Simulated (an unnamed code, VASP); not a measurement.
# ZnSe (Stilleite): VASP beside the unnamed code, part 2 of 2

One calculation is typed for both programs; each brings its own data sets. How far apart do they land? The cell is taken from a series of runs on this material, whose earlier steps may have relaxed, scaled, displaced or heated it; both programs get it as it stands.

VASP 6.6.1 and the unnamed code.

So far: The starting structure; VASP: zone-centre phonons, PBE.

### Step 3. The unnamed code: zone-centre phonons, PBE

Level of this step: the unnamed code beside VASP: Kohn-Sham DFT, plane waves, PBE (unnamed code).

The unnamed code runs on its PAW soft_1 files.

The same cell, functional and mesh now go to the unnamed code, which takes its cutoff from its data sets.

Input file input.yaml:

```yaml
crystal:
  lattice:
    - [0.0, 2.8985355851, 2.7803250589]
    - [2.8985355851, 0.0, 2.7803250589]
    - [2.8985355851, 2.8985355851, 0.0]
  atoms:
    - { symbol: Zn, position: [0.0, 0.0, 0.0] }
    - { symbol: Se, position: [0.75, 0.75, 0.75] }
kpoints:
  mp_grid: { grid: [12, 12, 12] }
hamiltonian:
  xc: pbe
  pseudopotentials: { kind: paw, paw: { folder: soft_1 } }
scf:
  occupations: { method: fixed }
output:
  eigenvalues: true
phonons:
  method: dfpt
  dielectric: true
  rigid_motions: translations
```

Launch:

```
dft run input.yaml --threads 4 --pin off --max-ram 10240MiB --backend cpu --events-out ev --progress --plain --runs-dir out
```

Numbers of over 12 decimals in the logs are rounded to 6 here.

The program printed:

```text
Engine: dft, aarch64-unknown-linux-gnu
Pseudopotentials: kind: paw
Pseudopotential: Zn, paw, valence charge 12, recommended cutoff 420 eV (normal), soft_1/Zn.paw
Pseudopotential: Se, paw, valence charge 16, recommended cutoff 420 eV (normal), soft_1/Se.paw
Functional definition: PBE
  parameter kappa = 0.804
  parameter beta = 0.066725
  exchange = pbe_x(kappa = kappa, mu = beta*pi^2/3)
  correlation = pbe_c(beta = beta)
Crystal: 2 atoms, lattice volume = 46.718 Å³
Basis set: ecut = 420 eV, 925 PW (Γ), exchange–correlation on 60×60×60 points (8 copies of the dense FFT grid, shifted against one another)
Bands: 18, of which v1, the nominal top of the filled ones, is band 14 counted from 1 (13 counted from 0)
Symmetry: 8 space group operations
k-points: 868 of 1728 (irreducible under 1 space group operation, time reversal used)
Non-local potential: Zn, projectors of the file, l = 0: 2, l = 1: 2, l = 2: 3, l = 3: 1
Non-local potential: Se, projectors of the file, l = 0: 2, l = 1: 2, l = 2: 3, l = 3: 1
PAW form: soft (Blöchl's): semilocal exchange-correlation on the pseudo side does not see the compensation charge
PAW one-centre angular grid: Zn, 590 points (default); XC on 64 Gauss nodes
PAW one-centre angular grid: Se, 590 points (default); XC on 64 Gauss nodes
Initial density: superposition of atomic densities (chi_scale 0.1, normalization cell, long waves kept (reshape's long-wave potential 0.00 eV rms))
Initial wavefunctions: pseudopotential atomic-orbital guess
Functional: x = pbe(κ = 0.804, μ = 0.219515), c = pbe(β = 0.066725)
SCF iter   1: F=—  HF=-8789.884664 eV  |F-HF|=—  |Δ(HF+E_count)|=         —  Δρ=6.12e-2  dr2=1.08e0  ethr=3.10e-3  ⟨swp⟩=4.2  Hψ=74670  notcnv=0  defer=1457
preconditioner: auto → none  [insulator: Δε(μ)=0.929 eV  Ē_g=12.663 eV  n_scr=14 (ndim 8)  ℏωp=23.0 eV  f_vac=0.066  ε∞_Penn≈4.3]
SCF iter   2: F=—  HF=-8789.636194 eV  |F-HF|=—  |Δ(HF+E_count)|=   2.48e-1  Δρ=2.53e-2  dr2=2.02e-1  ethr=3.10e-3  ⟨swp⟩=3.0  Hψ=34484  notcnv=0  defer=1687
SCF iter   3: F=—  HF=-8789.547758 eV  |F-HF|=—  |Δ(HF+E_count)|=   8.84e-2  Δρ=1.21e-2  dr2=3.64e-2  ethr=7.23e-4  ⟨swp⟩=2.0  Hψ=31306  notcnv=0  defer=1674
SCF iter   4: F=—  HF=-8789.542242 eV  |F-HF|=—  |Δ(HF+E_count)|=   5.52e-3  Δρ=2.77e-3  dr2=2.08e-3  ethr=1.30e-4  ⟨swp⟩=2.0  Hψ=31308  notcnv=0  defer=1676
SCF iter   5: F=—  HF=-8789.542493 eV  |F-HF|=—  |Δ(HF+E_count)|=   2.51e-4  Δρ=1.02e-3  dr2=3.13e-4  ethr=7.42e-6  ⟨swp⟩=2.0  Hψ=25174  notcnv=0  defer=1736
SCF iter   6: F=—  HF=-8789.542583 eV  |F-HF|=—  |Δ(HF+E_count)|=   8.96e-5  Δρ=6.48e-5  dr2=1.63e-6  ethr=1.12e-6  ⟨swp⟩=2.9  Hψ=29218  notcnv=0  defer=1736
SCF iter   7: F=—  HF=-8789.542583 eV  |F-HF|=—  |Δ(HF+E_count)|=   6.48e-8  Δρ=2.80e-5  dr2=3.18e-7  ethr=5.81e-9  ⟨swp⟩=2.0  Hψ=27776  notcnv=0  defer=12
SCF iter   8: F=—  HF=-8789.542583 eV  |F-HF|=—  |Δ(HF+E_count)|=   5.79e-8  Δρ=9.51e-6  dr2=2.24e-8  ethr=1.14e-9  ⟨swp⟩=2.0  Hψ=22568  notcnv=0  defer=17
SCF iter   9: F=—  HF=-8789.542583 eV  |F-HF|=—  |Δ(HF+E_count)|=   1.99e-9  Δρ=9.32e-7  dr2=2.41e-10  ethr=8.01e-11  ⟨swp⟩=2.0  Hψ=21787  notcnv=0  defer=15
SCF iter  10: F=-8789.542583 eV  HF=-8789.542583 eV  |F-HF|=0.00e0  |Δ(HF+E_count)|=  8.00e-11  Δρ=6.12e-8  dr2=1.25e-12  ethr=1.00e-12  ⟨swp⟩=8.5  Hψ=96261  notcnv=0
SCF 1 converged in 10 iterations: F = -8789.542583 eV  dr2 = 1.25e-12
  greatest PAW one-centre occupation: 1.000 electrons in one spin orbital (limit 2), on the Se atom at site 1 (counted from 0), in its partial waves of l = 2
NSCF: frozen V_eff on 3 k-points
DFPT response loops at Γ: preconditioner auto → none (the input reference at scf.mixing.eps_inf says where Resta's filter doesn't serve); β = 0.50; Broyden in place of MSR1
── the response to a field inside a basis, on 14×14×14 k-points: an SCF that follows is theirs, and a resumed run solves both again ──
Bands: 15, of which v1, the nominal top of the filled ones, is band 14 counted from 1 (13 counted from 0)
k-points: 735
Initial density: handed on by an earlier stage of this run
Initial wavefunctions: pseudopotential atomic-orbital guess (no wavefunctions were taken with the density)
Eigensolver: Dense (735 Hₖ)
SCF iter   1: F=—  HF=-8789.541933 eV  |F-HF|=—  |Δ(HF+E_count)|=         —  Δρ=2.44e-4  dr2=9.82e-6  ethr=1.00e-1
preconditioner: auto → none  [insulator: Δε(μ)=1.178 eV  Ē_g=9.360 eV  n_scr=14 (ndim 8)  ℏωp=23.0 eV  f_vac=0.126  ε∞_Penn≈7.1]
SCF iter   2: F=—  HF=-8789.541932 eV  |F-HF|=—  |Δ(HF+E_count)|=   1.67e-6  Δρ=2.78e-4  dr2=1.54e-5  ethr=3.51e-8
SCF iter   3: F=—  HF=-8789.541940 eV  |F-HF|=—  |Δ(HF+E_count)|=   8.23e-6  Δρ=2.48e-4  dr2=1.68e-5  ethr=3.51e-8
SCF iter   4: F=-8789.541932 eV  HF=-8789.541932 eV  |F-HF|=1.99e-8  |Δ(HF+E_count)|=   8.34e-6  Δρ=1.38e-5  dr2=4.52e-8  ethr=3.51e-8
SCF 1 converged in 4 iterations: F = -8789.541932 eV  dr2 = 4.52e-8
DFPT response loops at Γ: mixed as the last ones told, above
WARN: field response: ε∞ stands inside a basis, on 14×14×14 points; the force constants stand on the 12×12×12 k-mesh, whose period is 12.01 times the interband length at k = (0.0000, 0.0000, 0.0000), direct gap 1.084 eV, under 14: take them and everything formed from them as unconverged, and compare with a denser kpoints.mp_grid
SCF converged after 10 iterations
Free energy (F): -8789.542583 eV
Harris-Foulkes:  -8789.542583 eV  (|F-HF|=0.00e0)
Internal energy: -8789.542583 eV  (E = F + TS)
E sigma→0 (E₀):  -8789.542583 eV
Fermi energy:    6.283801 eV
--- Per-component energies (eV) ---
  E_band       = -395.872725
  E_kinetic    = 257.573837
  E_local      = -4877.796604  (includes V_loc(G=0)·N_el)
  E_nonlocal   = 466.207780
  E_hartree    = 2253.988221
  E_xc         = -163.209142
  E_vxc        = -140.959048  (∫ρ·V_xc dr)
  E_paw        = -4028.265877  (= ΣΔE_a)
  E_vpaw       = -608.874526  (= ΣTr[D̂ρ^β])
  E_aug_tail   = -0.000616  (compensation charges beyond the density's cutoff)
  E_ewald      = -2698.040181
  E_smearing   = -0.000000  (= −TS)
  E_closure    = 0.000000  (closes the sum)
  Σ components = -8789.542583   (vs F -8789.542583, Δ=0.00e0)
--- Band table (eV; the first three rows and the last of 868) ---
  k-point 0: bands = [... 10 lower, 0.0931, 6.1461, 6.1461, 6.2838, 7.3676, 12.0083, 12.0272, 12.0272]
  k-point 1: bands = [... 10 lower, 0.0921, 5.4467, 6.0731, 6.1795, 7.9845, 11.9246, 12.1394, 12.1525]
  k-point 2: bands = [... 10 lower, 0.0902, 4.3191, 5.8864, 6.0184, 8.6461, 12.0001, 12.3855, 12.4655]
  k-point 867: bands = [... 10 lower, 0.2391, 1.1384, 5.2511, 5.4764, 8.6715, 12.4333, 12.7738, 14.6944]
--- Phonons (Γ-DFPT): 4 representative perturbations + reference, on 868 of 1728 k-points (Σ response iterations 12) ---
  k mesh reduced under 1 symmetry operation, with k and −k counted as one. Each operation leaves every solved perturbation unchanged. A smaller set is not considered because the run solves the response to a homogeneous field
  ASR residual: 4.744e-5 → 0.000e0 eV/Å²; symmetrization residual: 6.311e-6 eV/Å²
  ASR residual per site (eV/Å²): 1.27e-5 4.74e-5
  Γ frequencies (cm⁻¹): 0.00 0.00 0.00 195.47 197.66 197.66
  ε∞ (high-frequency dielectric tensor):
        7.405895    -0.000000    -0.000000
       -0.000000     7.405895    -0.000000
       -0.000000    -0.000000     7.260507
  ε⁰ (static dielectric tensor: ions relaxed, cell fixed):
       10.846758    -0.000000    -0.000000
       -0.000000    10.846758     0.000000
       -0.000000     0.000000    10.346716
  ε⁰ − ε∞ (ionic part):
        3.440862     0.000000    -0.000000
        0.000000     3.440862     0.000000
       -0.000000     0.000000     3.086209
  softest optical mode at Γ: 195.47 cm⁻¹; the repairs (sum rule, projections) moved no ω² at Γ by more than (0.57 cm⁻¹)²
  Born effective charges Z* (e; rows j = field, columns β = displacement):
    site 0:
         2.13663    0.00000   -0.00000
         0.00000    2.13663    0.00000
        -0.00000    0.00000    2.00114
    site 1:
        -2.13663   -0.00000    0.00000
        -0.00000   -2.13663   -0.00000
         0.00000   -0.00000   -2.00114
  Z* charge neutrality: 5.936e-4 e pre-enforcement
  solved inside a basis spanned on kpoints, on 14×14×14 k-points transformed towards the longest dipole: ε∞ is read to err by 2.0e-2, Z* by 1.7e-2 e (field_mesh: kpoints solves on kpoints); Z* is corrected for what the basis lacks
  optical modes at Γ without the LO–TO term, one row a degenerate level:
      ω (cm⁻¹)  modes    IR ((D/Å)²/amu)
        195.47      1             2.5830
        197.66      2             5.8892
  optical modes at Γ + LO–TO along q̂ = [1.0000, 0.0000, 0.0000]:
      ω (cm⁻¹)  modes    IR ((D/Å)²/amu)
        195.47      1             2.5830
        197.66      1             2.9446
        239.21      1             2.9446
  optical modes at Γ + LO–TO along q̂ = [0.0000, 1.0000, 0.0000]:
      ω (cm⁻¹)  modes    IR ((D/Å)²/amu)
        195.47      1             2.5830
        197.66      1             2.9446
        239.21      1             2.9446
  optical modes at Γ + LO–TO along q̂ = [0.0000, 0.0000, 1.0000]:
      ω (cm⁻¹)  modes    IR ((D/Å)²/amu)
        197.66      2             5.8892
        233.35      1             2.5830
```

The job ended after 3 min (4 threads of Arm Neoverse V2, shared host; peak memory 3.4 GiB).

The column dr2 measures how far the density is from self-consistency, as an energy; F and HF (Harris–Foulkes) agree once it is small.

### Step 4. Comparison

Known differences besides the potentials themselves: fixed occupations in the unnamed code, narrow Gaussian smearing in VASP; VASP's response is taken on the typed mesh, the unnamed code refines its own for the field response alone; the data sets hold 28 valence electrons in the unnamed code (on its PAW soft_1 files) and 18 in VASP; the cutoff is 420 eV in the unnamed code and 500 eV in VASP. Total energies have different zeros and are not compared.

Both answers:

```csv
quantity,unnamed code,VASP,difference
ε∞ xx,7.41,7.48,-0.93 %
ε∞ yy,7.41,7.48,-0.93 %
ε∞ zz,7.26,7.38,-1.57 %
Born charge of Zn1 (mean of the diagonal) (e),2.09,2.10,-0.01
Born charge of Se2 (mean of the diagonal) (e),-2.09,-2.10,+0.01
optical mode 1 (cm⁻¹),195.5,197.5,-1.03 %
optical mode 2 to 3 (cm⁻¹),197.7,199.5,-0.92 %
```

Modes are paired by rising frequency, not by their patterns, so a pair may set unlike modes beside each other; they are those without the splitting of longitudinal modes.

### Step 5. Results

| Item | Value |
| --- | --- |
| r.m.s. difference of the optical zone-centre modes, each program's sorted by frequency (zone-centre phonons, PBE) | 1.9 cm⁻¹ |
| difference in ε∞ zz (zone-centre phonons, PBE) | -1.6 % |

In words: The r.m.s. difference of the optical zone-centre modes, each program's sorted by frequency is 1.9 cm⁻¹ (zone-centre phonons, PBE). The data sets hold unlike numbers of valence electrons (28 in the unnamed code and 18 in VASP), so part of the differences may come from the potentials. Among the rows given in per cent, the largest difference of the zone-centre phonons, PBE pair is in ε∞ zz, -1.6 %. How closely two codes agree says nothing of how well the functional describes the real material.

[Lines on the potential files, build, host, timing and source positions are cut from VASP's logs without a mark.]

[Logs are printed without paths, hosts, clocks, repeated set-up lines and the standing remarks that a program may print on its own settings, such as how far it seeks lower states.]

[Hosts, paths, dates, database ids (printed as entryN), source tags and the programs' standing remarks are cut or masked in the printed files.]

[VASP runs that did not converge can be left out without a line of their own.]
